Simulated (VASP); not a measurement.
# ScIr2 (Fd-3m) in VASP: a series of runs, part 2 of 2

VASP 6.6.1. Earlier steps stand in the parts before.

## (3) Single point, PBEsol

This run uses another cell than the first one, of 15.99 Å³/atom.

INCAR

```
SYSTEM = ScIr2
PREC     = Accurate       ! precision mode
ENCUT    = 520            ! plane-wave cutoff, eV
EDIFF    = 1E-6           ! SCF threshold, eV
ISMEAR   = 1              ! smearing method
SIGMA    = 0.15           ! smearing width, eV
LREAL    = .FALSE.        ! projectors in reciprocal space
LASPH    = .TRUE.         ! aspherical terms in the spheres
NELM     = 60             ! most SCF steps
ALGO     = Normal         ! electronic algorithm
ISIF     = 2              ! what is computed and relaxed
LWAVE    = .FALSE.        ! write WAVECAR
LCHARG   = .FALSE.        ! write CHGCAR
GGA      = PS             ! functional
NBANDS   = 38             ! bands
```

KPOINTS

```
regular mesh
0
G
  6 6 6
  0 0 0
```

POSCAR

```
ScIr2
1.0
    0.0000000000      3.6332124579      3.6332124579
    3.6332124579      0.0000000000      3.6332124579
    3.6332124579      3.6332124579      0.0000000000
Sc Ir
2 4
Direct
    0.0000000000      0.0000000000      0.0000000000
    0.2500000000      0.2500000000      0.2500000000
    0.6250000000      0.6250000000      0.6250000000
    0.1250000000      0.6250000000      0.6250000000
    0.6250000000      0.6250000000      0.1250000000
    0.6250000000      0.1250000000      0.6250000000
```

Potentials or basis: VASP PAW PBE potentials, release 64 (Sc_sv, Ir).

The run is started by

```console
$ cat potpaw_PBE.64/Sc_sv/POTCAR potpaw_PBE.64/Ir/POTCAR > POTCAR
$ mpirun -np 1 vasp_std > vasp.out
```

OUTCAR:

```text
SYSTEM = ScIr2
   PREC = Accurate
   ENCUT = 520
   EDIFF = 1E-6
   ISMEAR = 1
   LREAL = .FALSE.
   LASPH = .TRUE.
   NELM = 60
   ISIF = 2
   GGA = PS

 ion  position               nearest neighbor table
   1  0.000  0.000  0.000-   3 3.01   3 3.01   4 3.01   5 3.01   6 3.01   5 3.01   5 3.01   3 3.01
                             6 3.01   6 3.01   4 3.01   4 3.01   2 3.15   2 3.15   2 3.15   2 3.15
   2  0.250  0.250  0.250-   4 3.01   5 3.01   6 3.01   3 3.01   3 3.01   5 3.01   3 3.01   5 3.01
                             6 3.01   4 3.01   4 3.01   6 3.01   1 3.15   1 3.15   1 3.15   1 3.15
   3  0.625  0.625  0.625-   4 2.57   5 2.57   6 2.57   5 2.57   6 2.57   4 2.57   1 3.01   2 3.01
                             1 3.01   2 3.01   1 3.01   2 3.01
   4  0.125  0.625  0.625-   3 2.57   5 2.57   6 2.57   3 2.57   5 2.57   6 2.57   1 3.01   2 3.01
                             2 3.01   1 3.01   2 3.01   1 3.01
   5  0.625  0.625  0.125-   3 2.57   3 2.57   4 2.57   6 2.57   6 2.57   4 2.57   1 3.01   2 3.01
                             1 3.01   2 3.01   1 3.01   2 3.01
   6  0.625  0.125  0.625-   3 2.57   5 2.57   3 2.57   4 2.57   5 2.57   4 2.57   1 3.01   2 3.01
                             1 3.01   2 3.01   1 3.01   2 3.01

  LATTYP: Found a face centered cubic cell.
 ALAT       =     7.2664249158

  Lattice vectors:

[... 186 lines left out ...]

 k-point     1 :       0.0000    0.0000    0.0000
  band No.  band energies     occupation
      1     -41.4252      2.00000
      2     -41.3606      2.00000
      3     -20.2138      2.00000
      4     -20.2138      2.00000
      5     -20.2138      2.00000
      6     -20.0494      2.00000
[... 645 lines left out ...]
     37      10.9672      0.00000
     38      11.0176      0.00000

------------------------ aborting loop because EDIFF is reached ----------------------------------------

  FORCE on cell =-STRESS in cart. coord.  units (eV):
  Direction    XX          YY          ZZ          XY          YZ          ZX
  --------------------------------------------------------------------------------------
  -------------------------------------------------------------------------------------
  Total        3.9868271      3.9868271      3.9868271      0.0000000     -0.0000000      0.0000000
  in kB       66.5940776     66.5940776     66.5940776      0.0000000     -0.0000000      0.0000000
  external PRESSURE =      66.5940776 kB  Pullay stress =       0.0000000 kB

 VOLUME and BASIS-vectors are now :
 -----------------------------------------------------------------------------
  energy-cutoff  :      520.00
  volume of cell :       95.92
      direct lattice vectors                 reciprocal lattice vectors
     0.000000000  3.633212458  3.633212458    -0.137619257  0.137619257  0.137619257
     3.633212458  0.000000000  3.633212458     0.137619257 -0.137619257  0.137619257
     3.633212458  3.633212458  0.000000000     0.137619257  0.137619257 -0.137619257

 POSITION                                       TOTAL-FORCE (eV/Angst)
 -----------------------------------------------------------------------------------
      0.00000      0.00000      0.00000        -0.000000     -0.000000     -0.000000
      1.81661      1.81661      1.81661         0.000000      0.000000      0.000000
      4.54152      4.54152      4.54152        -0.000000     -0.000000      0.000000
      4.54152      2.72491      2.72491        -0.000000     -0.000000      0.000000
      2.72491      2.72491      4.54152        -0.000000     -0.000000      0.000000
      2.72491      4.54152      2.72491        -0.000000     -0.000000      0.000000
 -----------------------------------------------------------------------------------
    total drift:                                0.000000      0.000000      0.000000

  FREE ENERGIE OF THE ION-ELECTRON SYSTEM (eV)
  ---------------------------------------------------
  free  energy   TOTEN  =       -56.8003755402 eV

  energy  without entropy=      -56.7957962556  energy(sigma->0) =      -56.79884911
```

OSZICAR:

```text
N       E                     dE             d eps       ncg     rms          rms(c)
DAV:   1     0.739076442383E+03    0.73908E+03   -0.25516E+04  1216   0.163E+03
DAV:   2     0.180355177472E+02   -0.72104E+03   -0.70489E+03  1216   0.546E+02
DAV:   3    -0.551795051355E+02   -0.73215E+02   -0.68833E+02  1890   0.173E+02
DAV:   4    -0.608892141869E+02   -0.57097E+01   -0.55033E+01  2024   0.575E+01
DAV:   5    -0.610156945038E+02   -0.12648E+00   -0.12510E+00  1840   0.764E+00    0.317E+01
DAV:   6    -0.575412632976E+02    0.34744E+01   -0.60072E+00  1884   0.230E+01    0.129E+01
DAV:   7    -0.568676871039E+02    0.67358E+00   -0.26712E+00  1704   0.130E+01    0.208E+00
DAV:   8    -0.568279980022E+02    0.39689E-01   -0.51251E-01  2008   0.638E+00    0.148E+00
DAV:   9    -0.568035075248E+02    0.24490E-01   -0.97571E-02  2008   0.334E+00    0.525E-01
DAV:  10    -0.568004651564E+02    0.30424E-02   -0.15314E-02  2136   0.115E+00    0.860E-02
DAV:  11    -0.568003638537E+02    0.10130E-03   -0.58804E-04  1944   0.225E-01    0.457E-02
DAV:  12    -0.568003783376E+02   -0.14484E-04   -0.93143E-05  1852   0.522E-02    0.174E-02
DAV:  13    -0.568003764573E+02    0.18803E-05   -0.15249E-05  1680   0.346E-02    0.715E-03
DAV:  14    -0.568003755402E+02    0.91715E-06   -0.75619E-07   886   0.725E-03
   1 F= -.56800376E+02 E0= -.56798849E+02  d E =-.457928E-02
```

stdout:

```text
POSCAR found type information on POSCAR ScIr
 POSCAR found :  2 types and       6 ions
 scaLAPACK will be used
 -----------------------------------------------------------------------------
|                                                                             |
|                                                                             |
|     You enforced a specific xc type in the INCAR file but a different       |
|     I HOPE YOU KNOW WHAT YOU ARE DOING!                                     |
|                                                                             |
 -----------------------------------------------------------------------------

 LDA part: xc-table for (Slater+PW92), standard interpolation
 POSCAR, INCAR and KPOINTS ok, starting setup
 FFT: planning ... GRIDC
 FFT: planning ... GRID_SOFT
 FFT: planning ... GRID
 WAVECAR not read
 entering main loop
```

It took 3.5 min on 1 thread of Oxide Virtual Turin-like, shared host; peak memory 0.22 GiB.

What came out:

```
Free energy            : -56.8004 eV
Pressure               : 6.7 GPa
Band gap on the k mesh : zero (bands 29 and 30 overlap by 0.62 eV)
```

Caveat: the cell stands under pressure; the PAW data sets were made with another functional, which shifts forces and pressure a little; spin-orbit coupling is left out, which moves the levels of the heavy elements.

## (4) Single point, PBEsol

This run uses another cell than the first one, of 16.11 Å³/atom.

INCAR

```
PREC = Accurate
ENCUT = 520
EDIFF = 1E-6
ISMEAR = 1
SIGMA = 0.15
LREAL = False
LASPH = True
NELM = 100
ALGO = Normal
ISIF = 2
LWAVE = False
LCHARG = True
GGA = PS
LELF = True
LVHAR = True
NBANDS = 38
```

KPOINTS

```
regular mesh
0
Gamma
  6 6 6
```

POSCAR: that of step 3 with these lines changed.

```diff
@@ -2,5 +2,5 @@
 1.0
-    0.0000000000      3.6332124579      3.6332124579
-    3.6332124579      0.0000000000      3.6332124579
-    3.6332124579      3.6332124579      0.0000000000
+    0.0000000000      3.6424006968      3.6424006968
+    3.6424006968      0.0000000000      3.6424006968
+    3.6424006968      3.6424006968      0.0000000000
 Sc Ir
```

The run is started by

```console
$ cat potpaw_PBE.64/Sc_sv/POTCAR potpaw_PBE.64/Ir/POTCAR > POTCAR
$ mpirun -np 1 vasp_std > vasp.out
```

It took 2.2 min on 1 thread of Oxide Virtual Turin-like, shared host; peak memory 0.22 GiB.

The run converged. Its results:

- Free energy: -56.8264 eV
- Pressure: 4.7 GPa
- Band gap on the k mesh: zero (bands 29 and 30 overlap by 0.61 eV)

Levels at points of the mesh, in eV from the Fermi level:
| k point | band 27 | band 28 | band 29 | band 30 | band 31 | band 32 |
| --- | --- | --- | --- | --- | --- | --- |
| (0.00, 0.00, 0.00) | -0.59 | -0.59 | -0.32 | -0.32 | -0.32 | 1.31 |
| (0.50, 0.00, 0.00) | -0.74 | -0.27 | -0.27 | 0.87 | 0.87 | 1.04 |
| (0.50, 0.50, 0.00) | -0.69 | -0.69 | -0.54 | -0.54 | 0.46 | 0.46 |

Caveat: the cell stands under pressure; the PAW data sets were made with another functional, which shifts forces and pressure a little; spin-orbit coupling is left out, which moves the levels of the heavy elements.

## (5) Single point, PBEsol

This run uses another cell than the first one, of 16.37 Å³/atom.

INCAR

```
ALGO = Normal
EDIFF = 1E-6
ENCUT = 520
GGA = PS
ISIF = 2
ISMEAR = 1
LASPH = True
LCHARG = True
LELF = True
LREAL = False
LVHAR = True
LWAVE = False
NBANDS = 38
NELM = 100
PREC = Accurate
SIGMA = 0.15
```

KPOINTS

```
k-points
0
Gamma
  6 6 6
```

POSCAR: that of step 4 with these lines changed.

```diff
@@ -2,5 +2,5 @@
 1.0
-    0.0000000000      3.6424006968      3.6424006968
-    3.6424006968      0.0000000000      3.6424006968
-    3.6424006968      3.6424006968      0.0000000000
+    0.0000000000      3.6622371796      3.6622371796
+    3.6622371796      0.0000000000      3.6622371796
+    3.6622371796      3.6622371796      0.0000000000
 Sc Ir
```

The run is started by

```console
$ cat potpaw_PBE.64/Sc_sv/POTCAR potpaw_PBE.64/Ir/POTCAR > POTCAR
$ mpirun -np 1 vasp_std > vasp.out
```

Wall time 2.9 min (1 thread of Oxide Virtual Turin-like, shared host); peak memory 0.22 GiB.

It converged, with:

```yaml
Free_energy: -56.8523 eV
Pressure: 0.6 GPa
Band_gap_on_the_k_mesh: zero (bands 29 and 30 overlap by 0.60 eV)
```

Levels at points of the mesh, in eV from the Fermi level:
| k point | band 27 | band 28 | band 29 | band 30 | band 31 | band 32 |
| --- | --- | --- | --- | --- | --- | --- |
| (0.00, 0.00, 0.00) | -0.56 | -0.56 | -0.31 | -0.31 | -0.31 | 1.27 |
| (0.50, 0.00, 0.00) | -0.73 | -0.27 | -0.27 | 0.87 | 0.87 | 1.03 |
| (0.50, 0.50, 0.00) | -0.67 | -0.67 | -0.53 | -0.53 | 0.45 | 0.45 |

Caveat: the PAW data sets were made with another functional, which shifts forces and pressure a little; spin-orbit coupling is left out, which moves the levels of the heavy elements.

## (6) Single point, PBEsol

This run uses another cell than the first one, of 16.24 Å³/atom.

INCAR

```
SYSTEM = ScIr2
ALGO = Normal
EDIFF = 1E-7
ENCUT = 520
GGA = PS
ISIF = 2
ISMEAR = 1
LASPH = .TRUE.
LCHARG = .FALSE.
LREAL = .FALSE.
LWAVE = .FALSE.
NBANDS = 38
NELM = 60
PREC = Accurate
SIGMA = 0.15
```

KPOINTS

```
k-points
0
G
  6 6 6
  0 0 0
```

POSCAR: that of step 5 with these lines changed.

```diff
@@ -2,5 +2,5 @@
 1.0
-    0.0000000000      3.6622371796      3.6622371796
-    3.6622371796      0.0000000000      3.6622371796
-    3.6622371796      3.6622371796      0.0000000000
+    0.0000000000      3.6521449696      3.6521449696
+    3.6521449696      0.0000000000      3.6521449696
+    3.6521449696      3.6521449696      0.0000000000
 Sc Ir
```

Potentials or basis: VASP PAW PBE potentials, release 64 (Sc_sv, Ir).

The run is started by

```console
$ cat potpaw_PBE.64/Sc_sv/POTCAR potpaw_PBE.64/Ir/POTCAR > POTCAR
$ mpirun -np 1 vasp_std > vasp.out
```

Run time: 3.1 min. Hardware: 1 thread of Oxide Virtual Turin-like, shared host; peak memory 0.22 GiB.

It converged, with:

```yaml
Free_energy: -56.8441 eV
Pressure: 2.6 GPa
Band_gap_on_the_k_mesh: zero (bands 29 and 30 overlap by 0.61 eV)
```

Levels at points of the mesh, in eV from the Fermi level:
```
           k point  band 27  band 28  band 29  band 30  band 31  band 32
(0.00, 0.00, 0.00)    -0.58    -0.58    -0.31    -0.31    -0.31     1.29
(0.50, 0.00, 0.00)    -0.73    -0.27    -0.27     0.87     0.87     1.04
(0.50, 0.50, 0.00)    -0.68    -0.68    -0.54    -0.54     0.46     0.46
```

Caveat: the PAW data sets were made with another functional, which shifts forces and pressure a little; spin-orbit coupling is left out, which moves the levels of the heavy elements.

## (7) Summary

| cell | gap on the mesh (eV) | pressure (GPa) |
| --- | --- | --- |
| a = 5.126 Å, angles 60.0°, 6 atoms | none | 8.7 |
| a = 5.138 Å, angles 60.0°, 6 atoms | none | 6.7 |
| a = 5.151 Å, angles 60.0°, 6 atoms | none | 4.7 |
| a = 5.179 Å, angles 60.0°, 6 atoms | none | 0.6 |
| a = 5.165 Å, angles 60.0°, 6 atoms | none | 2.6 |

Alike in all rows: task single point; level PBEsol; potentials or basis VASP PAW PBE potentials, release 64 (Sc_sv, Ir); no spin polarisation; k mesh 6 × 6 × 6; cutoff (eV) 520; smearing methfessel-paxton 0.15 eV.

Caveats: the PAW data sets were made with another functional, which shifts forces and pressure a little; spin-orbit coupling is left out, which moves the levels of the heavy elements; the cell stands under pressure (at least some runs).

Total energies depend on the potentials used, so only differences within one code and one set of settings carry meaning.
